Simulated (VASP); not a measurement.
# MnO2 (Pyrolusite): convergence with the PAW data sets and SCF solver

How sensitive are energy, pressure and forces of MnO2 (Pyrolusite) to the PAW data sets and SCF solver? The series runs use PBE. The PAW data sets tried: minimal 64: Mn O; recommended 64: Mn_pv O; recommended 54: Mn_pv O; semicore 64: Mn_sv O; gw 64: Mn_sv_GW O_GW; hard 64: Mn_pv O_h; soft 64: Mn_pv O_s. The SCF solver tried: ALGO = Normal; ALGO = Fast; ALGO = VeryFast; ALGO = All; ALGO = Damped; AMIX = 0.1, BMIX = 0.01; AMIX = 0.8; IMIX = 1, AMIX = 0.2. The start is a cell from a database of measured crystal structures.

Calculated with VASP 6.6.1; PBE, spin-polarised from a ferromagnetic start; plane waves and PAW (Mn, O), in the first sound run; inputs show where later runs differ.

## Step 1: Starting point

Symmetry: P4_2/mnm, No. 136, tetragonal system. The conventional cell has a = 4.398 Å, b = 4.398 Å, c = 2.873 Å, α = 90.00°, β = 90.00°, γ = 90.00°. Nearest to Mn lie 6 O at 1.88 to 1.90 Å. O has 3 Mn at 1.88 to 1.90 Å nearest. Farther neighbours and most contacts between anions are not listed.

## Step 2: PAW data sets: minimal 64: Mn O

Data sets differ in which electrons are valence and how hard the partial waves are. PBE, the usual starting point, adds the gradient of the density.

INCAR reads:

```
SYSTEM = MnO2
PREC = Accurate
ENCUT = 520
EDIFF = 1E-06
NELM = 100
ISMEAR = -1
SIGMA = 0.05
LREAL = .FALSE.
ALGO = Normal
GGA = PE
NBANDS = 33
ISPIN = 2
MAGMOM = 4 4 0 0 0 0
LASPH = .TRUE.
LMAXMIX = 4
LORBIT = 11
LWAVE = .FALSE.
LCHARG = .FALSE.
KPAR = 4
ISIF = 2
```

POSCAR reads:

```
MnO2
1.0
    4.3983000000      0.0000000000      0.0000000000
    0.0000000000      4.3983000000      0.0000000000
    0.0000000000      0.0000000000      2.8730000000
Mn O
2 4
Direct
    0.0000000000      0.0000000000      0.0000000000
    0.5000000000      0.5000000000      0.5000000000
    0.3051500000      0.3051500000      0.0000000000
    0.1948500000      0.8051500000      0.5000000000
    0.6948500000      0.6948500000      0.0000000000
    0.8051500000      0.1948500000      0.5000000000
```

KPOINTS reads:

```
Automatic mesh
0
Gamma
6 6 9
0 0 0
```

The projector-augmented-wave data sets are Mn and O (PBE family, release 64).

Command:

```sh
mpirun -np 4 vasp_std
```

The log of the run:

```text
[banner, memory and clock lines left out]
running    4 mpi-ranks, on    1 nodes
 distrk:  each k-point on    1 cores,    4 groups
 distr:  one band on    1 cores,    1 groups

 POSCAR found type information on POSCAR MnO
 POSCAR found :  2 types and       6 ions
 LDA part: xc-table for (Slater+PW92), standard interpolation
 POSCAR, INCAR and KPOINTS ok, starting setup
 FFT: planning ... GRIDC
 FFT: planning ... GRID_SOFT
 FFT: planning ... GRID
 WAVECAR not read
 entering main loop
       N       E                     dE             d eps       ncg     rms          rms(c)
DAV:   1     0.414276438480E+03    0.41428E+03   -0.17586E+04  6792   0.136E+03
DAV:   2    -0.901184341830E+01   -0.42329E+03   -0.38087E+03  6739   0.361E+02
DAV:   3    -0.620025796820E+02   -0.52991E+02   -0.50115E+02  8183   0.149E+02
DAV:   4    -0.640166915633E+02   -0.20141E+01   -0.20040E+01  8181   0.320E+01
DAV:   5    -0.640740186973E+02   -0.57327E-01   -0.57277E-01  8376   0.496E+00    0.413E+01
DAV:   6    -0.603378483403E+02    0.37362E+01   -0.58116E+01  8982   0.123E+02    0.634E+01
DAV:   7    -0.496514956987E+02    0.10686E+02   -0.93171E+01  8349   0.152E+02    0.190E+01
DAV:   8    -0.478278118708E+02    0.18237E+01   -0.56568E+00 10083   0.316E+01    0.799E+00
DAV:   9    -0.475227977326E+02    0.30501E+00   -0.73266E-01 11034   0.181E+01    0.383E+00
DAV:  10    -0.475161807933E+02    0.66169E-02   -0.10541E-01  9820   0.325E+00    0.185E+00
DAV:  11    -0.475132517166E+02    0.29291E-02   -0.10157E-02 10230   0.961E-01    0.842E-01
DAV:  12    -0.475113598853E+02    0.18918E-02   -0.18057E-03 10481   0.114E+00    0.136E-01
DAV:  13    -0.475113355238E+02    0.24362E-04   -0.48918E-04 10174   0.312E-01    0.590E-02
DAV:  14    -0.475113500148E+02   -0.14491E-04   -0.55302E-05  8830   0.898E-02    0.321E-02
DAV:  15    -0.475113569821E+02   -0.69673E-05   -0.17137E-05  9181   0.997E-02    0.231E-02
DAV:  16    -0.475113552842E+02    0.16979E-05   -0.25912E-06  6666   0.426E-02    0.757E-03
DAV:  17    -0.475113554055E+02   -0.12128E-06   -0.14007E-06  4866   0.155E-02
   1 F= -.47511355E+02 E0= -.47509372E+02  d E =-.396698E-02  mag=     5.9921
```

Elapsed: 2 min, on 4 MPI ranks of AMD EPYC 7R43, shared host; peak memory 1 GiB.

The logs omit lines about the potential files and the build; timing stands in the text.

Parts of OUTCAR (step 2):

```text
ion  position               nearest neighbor table
   1  0.000  0.000  0.000-   4 1.88   6 1.88   4 1.88   6 1.88   5 1.90   3 1.90
   2  0.500  0.500  0.500-   3 1.88   5 1.88   3 1.88   5 1.88   4 1.90   6 1.90
   3  0.305  0.305  0.000-   2 1.88   2 1.88   1 1.90
   4  0.195  0.805  0.500-   1 1.88   1 1.88   2 1.90
   5  0.695  0.695  0.000-   2 1.88   2 1.88   1 1.90
   6  0.805  0.195  0.500-   1 1.88   1 1.88   2 1.90

  LATTYP: Found a simple tetragonal cell.
 ALAT       =     4.3983000000
 C/A-ratio  =     0.6532069209

 Subroutine GETGRP returns: Found 16 space group operations
 (whereof  8 operations were pure point group operations)

The static configuration has the point symmetry D_2h.
 The point group associated with its full space group is D_4h.

 Found     50 irreducible k-points:

   k-points           NKPTS =     50   k-points in BZ     NKDIM =     50   number of bands    NBANDS=     33

   dimension x,y,z NGX =    36 NGY =   36 NGZ =   24
   dimension x,y,z NGXF=    72 NGYF=   72 NGZF=   48

   ENCUT  =  520.0 eV  38.22 Ry    6.18 a.u.   8.18  8.18  5.34*2*pi/ulx,y,z

   NELECT =      38.0000    total number of electrons

 k-points in reciprocal lattice and weights: Automatic mesh
   0.00000000  0.00000000  0.00000000       0.003
   0.16666667  0.00000000  0.00000000       0.012
   0.33333333  0.00000000  0.00000000       0.012
   0.50000000  0.00000000  0.00000000       0.006
   0.16666667  0.16666667  0.00000000       0.012
   0.33333333  0.16666667  0.00000000       0.025
   0.50000000  0.16666667  0.00000000       0.012
   0.33333333  0.33333333  0.00000000       0.012
   0.50000000  0.33333333  0.00000000       0.012
[...]
0.50000000  0.33333333  0.44444444       0.025
   0.50000000  0.50000000  0.44444444       0.006

 average (electrostatic) potential at core
       1 -47.0459       2 -47.0459       3 -71.3012       4 -71.3012       5 -71.3012
       6 -71.3012

 E-fermi :   4.0998

 spin component 1
 k-point     1 :       0.0000    0.0000    0.0000
  band No.  band energies     occupation
    ...
     19       2.8630      1.00000
     20       2.8630      1.00000
     21       3.3796      1.00000
     22       3.8737      0.98925
     23       3.8845      0.98668
     24       6.7848      0.00000
     25       6.7848      0.00000
     26       7.5001      0.00000
     27      11.7490      0.00000
     28      15.1175      0.00000
    ...

 k-point     2 :       0.1667    0.0000    0.0000
  band No.  band energies     occupation
    ...
     18       2.5912      1.00000
     19       2.6045      1.00000
     20       2.7675      1.00000
     21       3.2940      1.00000
     22       3.8051      0.99725
     23       4.4327      0.00128
     24       6.7135      0.00000
     25       6.7393      0.00000
     26       7.3768      0.00000
     27      12.1313      0.00000
    ...

 k-point     3 :       0.3333    0.0000    0.0000
  band No.  band energies     occupation
    ...
     18       2.4023      1.00000
     19       2.6104      1.00000
     20       2.7681      1.00000
     21       3.1937      1.00000
     22       3.5956      0.99996
     23       5.3799      0.00000
     24       6.5841      0.00000
     25       6.6319      0.00000
     26       6.9756      0.00000
     27      13.0607      0.00000
    ...

 k-point     4 :       0.5000    0.0000    0.0000
  band No.  band energies     occupation
    ...
     18       2.4096      1.00000
     19       2.6419      1.00000
     20       2.6419      1.00000
     21       3.3384      1.00000
     22       3.3384      1.00000
     23       6.2837      0.00000
     24       6.2837      0.00000
     25       6.5483      0.00000
     26       6.5483      0.00000
     27      14.1124      0.00000
    ...

 k-point     5 :       0.1667    0.1667    0.0000
  band No.  band energies     occupation
    ...
     18       2.3226      1.00000
     19       2.7190      1.00000
     20       2.9705      1.00000
     21       3.2675      1.00000
     22       3.8310      0.99539
     23       4.6215      0.00003
     24       6.6089      0.00000
     25       6.7764      0.00000
     26       7.2353      0.00000
     27      12.4910      0.00000
    ...

 k-point     6 :       0.3333    0.1667    0.0000
  band No.  band energies     occupation
    ...
     18       2.2486      1.00000
     19       2.5922      1.00000
     20       2.7483      1.00000
     21       3.4062      1.00000
     22       3.7726      0.99856
     23       5.2850      0.00000
     24       6.5439      0.00000
     25       6.7167      0.00000
     26       6.7989      0.00000
     27      13.3634      0.00000
    ...

  Total        2.6314318      2.6314318      2.1796060     -0.0000000      0.0000000      0.0000000
  in kB       75.8572992     75.8572992     62.8323436     -0.0000000      0.0000000      0.0000000
  external PRESSURE =      71.5156473 kB  Pullay stress =       0.0000000 kB

  energy-cutoff  :      520.00
  volume of cell :       55.58
      direct lattice vectors                 reciprocal lattice vectors
     4.398300000  0.000000000  0.000000000     0.227360571  0.000000000  0.000000000
     0.000000000  4.398300000  0.000000000     0.000000000  0.227360571  0.000000000
     0.000000000  0.000000000  2.873000000     0.000000000  0.000000000  0.348068221

 POSITION                                       TOTAL-FORCE (eV/Angst)
 -----------------------------------------------------------------------------------
      0.00000      0.00000      0.00000         0.000000      0.000000      0.000000
      2.19915      2.19915      1.43650         0.000000      0.000000      0.000000
      1.34214      1.34214      0.00000        -0.041759     -0.041759     -0.000000
      0.85701      3.54129      1.43650         0.041759     -0.041759      0.000000
      3.05616      3.05616      0.00000         0.041759      0.041759      0.000000
      3.54129      0.85701      1.43650        -0.041759      0.041759      0.000000
 -----------------------------------------------------------------------------------
    total drift:                                0.000000      0.000000     -0.000000

  FREE ENERGIE OF THE ION-ELECTRON SYSTEM (eV)
  ---------------------------------------------------
  free  energy   TOTEN  =       -47.5113554055 eV

  energy  without entropy=      -47.5073884283  energy(sigma->0) =      -47.50937192

 total charge
# of ion       s       p       d       tot
------------------------------------------
    1        0.360   0.580   4.864   5.804
    2        0.360   0.580   4.864   5.804
    3        1.570   3.460   0.000   5.030
    4        1.570   3.460   0.000   5.030
    5        1.570   3.460   0.000   5.030
    6        1.570   3.460   0.000   5.030
--------------------------------------------------
tot          7.000  15.001   9.727  31.728

 magnetization (x)
# of ion       s       p       d       tot
------------------------------------------
    1        0.019   0.028   2.633   2.679
    2        0.019   0.028   2.633   2.679
    3        0.001   0.094   0.000   0.095
    4        0.001   0.094   0.000   0.095
    5        0.001   0.094   0.000   0.095
    6        0.001   0.094   0.000   0.095
--------------------------------------------------
tot          0.041   0.433   5.266   5.739

[... 6 further parts left out ...]
```

The magnetic state follows from one typed start and may not be the lowest. Experiment finds antiferromagnetic order in this phase (below 92.7 K, arxiv:2401.02109), so this ferromagnetic run describes another state. The data set Mn keeps the semicore shell frozen, which is cheaper and a little less accurate.

This step gave:

```yaml
scf_cycles: 17
electrons: 38
bands: 33
irreducible_k_points: 50
symmetry_operations: 16
free_energy_toten: -47.51 eV
energy_at_zero_smearing: -47.51 eV
fermi_energy: 4.100 eV
pressure: 7.152 GPa
moment_of_the_cell_from_the_last_line_of_the_log: 5.992 μB
metallic: yes
```

Spin moment in the PAW sphere by atom:

```csv
atom,spin moment in the PAW sphere (μB)
Mn1,2.68
Mn2,2.68
O3,0.10
O4,0.10
O5,0.10
O6,0.10
```

The series starts at -7.9182 eV an atom and 7.15 GPa, after 17 cycles in 2 min.

## Step 3: PAW data sets: recommended 64: Mn pv O

This step: PBE, spin-polarised from a ferromagnetic start; plane waves and PAW (Mn_pv, O) (VASP 6.6.1).

INCAR, as its differences from that of step 2:

```diff
@@ -10,3 +10,3 @@
 GGA = PE
-NBANDS = 33
+NBANDS = 39
 ISPIN = 2
```

POSCAR is that of step 2.

KPOINTS is that of step 2.

PAW data sets: Mn_pv and O (PBE family, release 64).

Command:

```sh
mpirun -np 4 vasp_std
```

The log of the run:

```text
[... set-up lines as in an earlier step ...]
 entering main loop
       N       E                     dE             d eps       ncg     rms          rms(c)
DAV:   1     0.620023267287E+03    0.62002E+03   -0.27314E+04  7992   0.156E+03
DAV:   2    -0.601930795773E+01   -0.62604E+03   -0.57014E+03  8055   0.467E+02
DAV:   3    -0.629375653316E+02   -0.56918E+02   -0.55900E+02  8836   0.151E+02
DAV:   4    -0.638838774235E+02   -0.94631E+00   -0.94475E+00  8759   0.207E+01
[...]
DAV:  15    -0.476856229258E+02   -0.83388E-05   -0.55950E-05  8723   0.503E-02    0.251E-02
DAV:  16    -0.476856225983E+02    0.32744E-06   -0.10090E-05  8520   0.265E-02    0.151E-02
DAV:  17    -0.476856225329E+02    0.65449E-07   -0.15356E-06  5975   0.140E-02
   1 F= -.47685623E+02 E0= -.47683780E+02  d E =-.368516E-02  mag=     5.9910
```

Elapsed: 2.1 min, on 4 MPI ranks; peak memory 1.1 GiB; 8.4 min of CPU time.

Parts of OUTCAR (step 3):

```text
  Total        2.4676035      2.4676035      1.9918500     -0.0000000      0.0000000      0.0000000
  in kB       71.1345581     71.1345581     57.4198283     -0.0000000      0.0000000      0.0000000
  external PRESSURE =      66.5629815 kB  Pullay stress =       0.0000000 kB

 POSITION                                       TOTAL-FORCE (eV/Angst)
 -----------------------------------------------------------------------------------
      0.00000      0.00000      0.00000         0.000000     -0.000000      0.000000
      2.19915      2.19915      1.43650         0.000000     -0.000000      0.000000
      1.34214      1.34214      0.00000        -0.034345     -0.034345      0.000000
      0.85701      3.54129      1.43650         0.034345     -0.034345      0.000000
      3.05616      3.05616      0.00000         0.034345      0.034345     -0.000000
      3.54129      0.85701      1.43650        -0.034345      0.034345     -0.000000
 -----------------------------------------------------------------------------------
    total drift:                                0.000000      0.000000      0.000000

  FREE ENERGIE OF THE ION-ELECTRON SYSTEM (eV)
  ---------------------------------------------------
  free  energy   TOTEN  =       -47.6856225329 eV

  energy  without entropy=      -47.6819373717  energy(sigma->0) =      -47.68377995

 magnetization (x)
# of ion       s       p       d       tot
------------------------------------------
    1        0.018   0.029   2.648   2.694
    2        0.018   0.029   2.648   2.694
    3        0.001   0.095   0.000   0.096
    4        0.001   0.095   0.000   0.096
    5        0.001   0.095   0.000   0.096
    6        0.001   0.095   0.000   0.096
--------------------------------------------------
tot          0.038   0.438   5.296   5.772

[... 1 part as in an earlier step ...]

[... 2 further parts left out ...]
[key lines of the parts left out:]
E-fermi :   5.4844
```

With 50 valence electrons the pressure is 6.66 GPa, -0.50 GPa from the first of the series, after 17 cycles in 2.1 min.

## Step 4: PAW data sets: recommended 54: Mn pv O

INCAR is that of step 3.

POSCAR is that of step 3.

KPOINTS is that of step 3.

Potentials, in the order of the species: Mn_pv and O (PBE family, release 54).

Command:

```sh
mpirun -np 4 vasp_std
```

The log of the run:

```text
[... set-up lines as in an earlier step ...]
 entering main loop
       N       E                     dE             d eps       ncg     rms          rms(c)
[... 17 cycles as in an earlier step ...]
   1 F= -.47685623E+02 E0= -.47683780E+02  d E =-.368516E-02  mag=     5.9910
```

The job ended after 2 min (4 MPI ranks; peak memory 1.1 GiB).

From OUTCAR (step 4):

```text
[... 7 parts as in an earlier step ...]

[... 1 further part left out ...]
[key lines of the parts left out:]
E-fermi :   5.4844
```

With 50 valence electrons the pressure is 6.66 GPa, -0.50 GPa from the first of the series, after 17 cycles in 2 min.

## Step 5: PAW data sets: semicore 64: Mn sv O

This step: PBE, spin-polarised from a ferromagnetic start; plane waves and PAW (Mn_sv, O) (VASP 6.6.1).

INCAR, as its differences from that of step 4:

```diff
@@ -10,3 +10,3 @@
 GGA = PE
-NBANDS = 39
+NBANDS = 41
 ISPIN = 2
```

POSCAR is that of step 4.

KPOINTS is that of step 4.

PAW data sets: Mn_sv and O (PBE family, release 64).

Command:

```sh
mpirun -np 4 vasp_std
```

The log of the run:

```text
[... set-up lines as in an earlier step ...]
 entering main loop
       N       E                     dE             d eps       ncg     rms          rms(c)
DAV:   1     0.882397798965E+03    0.88240E+03   -0.28999E+04  9152   0.245E+03
DAV:   2     0.285247614802E+02   -0.85387E+03   -0.81106E+03  8315   0.622E+02
DAV:   3    -0.559546777082E+02   -0.84479E+02   -0.81435E+02 10123   0.222E+02
DAV:   4    -0.633342546302E+02   -0.73796E+01   -0.73064E+01 15248   0.567E+01
[...]
DAV:  15    -0.481040674808E+02   -0.14712E-05   -0.11240E-04 12248   0.798E-02    0.456E-02
DAV:  16    -0.481040625697E+02    0.49111E-05   -0.10360E-05 13623   0.372E-02    0.152E-02
DAV:  17    -0.481040625878E+02   -0.18139E-07   -0.18601E-06  8006   0.118E-02
   1 F= -.48104063E+02 E0= -.48102448E+02  d E =-.322962E-02  mag=     5.9928
```

Elapsed: 2.6 min, on 4 MPI ranks; peak memory 1.1 GiB.

Parts of OUTCAR (step 5):

```text
  Total        1.5559937      1.5559937      0.9702957     -0.0000000      0.0000000      0.0000000
  in kB       44.8552313     44.8552313     27.9710872     -0.0000000      0.0000000      0.0000000
  external PRESSURE =      39.2271832 kB  Pullay stress =       0.0000000 kB

 POSITION                                       TOTAL-FORCE (eV/Angst)
 -----------------------------------------------------------------------------------
      0.00000      0.00000      0.00000        -0.000000     -0.000000      0.000000
      2.19915      2.19915      1.43650        -0.000000     -0.000000      0.000000
      1.34214      1.34214      0.00000        -0.016739     -0.016739     -0.000000
      0.85701      3.54129      1.43650         0.016739     -0.016739      0.000000
      3.05616      3.05616      0.00000         0.016739      0.016739      0.000000
      3.54129      0.85701      1.43650        -0.016739      0.016739      0.000000
 -----------------------------------------------------------------------------------
    total drift:                                0.000000      0.000000      0.000000

  FREE ENERGIE OF THE ION-ELECTRON SYSTEM (eV)
  ---------------------------------------------------
  free  energy   TOTEN  =       -48.1040625878 eV

  energy  without entropy=      -48.1008329664  energy(sigma->0) =      -48.10244778

 magnetization (x)
# of ion       s       p       d       tot
------------------------------------------
    1        0.015   0.014   2.569   2.598
    2        0.015   0.014   2.569   2.598
    3        0.001   0.093   0.000   0.094
    4        0.001   0.093   0.000   0.094
    5        0.001   0.093   0.000   0.094
    6        0.001   0.093   0.000   0.094
--------------------------------------------------
tot          0.033   0.401   5.138   5.572

[... 1 part as in an earlier step ...]

[... 2 further parts left out ...]
[key lines of the parts left out:]
E-fermi :   6.8818
```

With 54 valence electrons the pressure is 3.92 GPa, -3.23 GPa from the first of the series, after 17 cycles in 2.6 min.

(Continued in part 2 of 3.)

[Lines on the potential files, build, host, timing and source positions are cut from VASP's logs without a mark.]

[Logs are printed without paths, hosts, clocks, repeated set-up lines and the standing remarks that a program may print on its own settings, such as how far it seeks lower states.]

[Hosts, paths, dates, database ids (printed as entryN), source tags and the programs' standing remarks are cut or masked in the printed files.]

[A measured line is paired with the nearest computed mode of its activity, which favours agreement.]

[In band tables of VASP the shares of atoms and orbitals are scaled to a sum of 1 inside the atoms' spheres.]
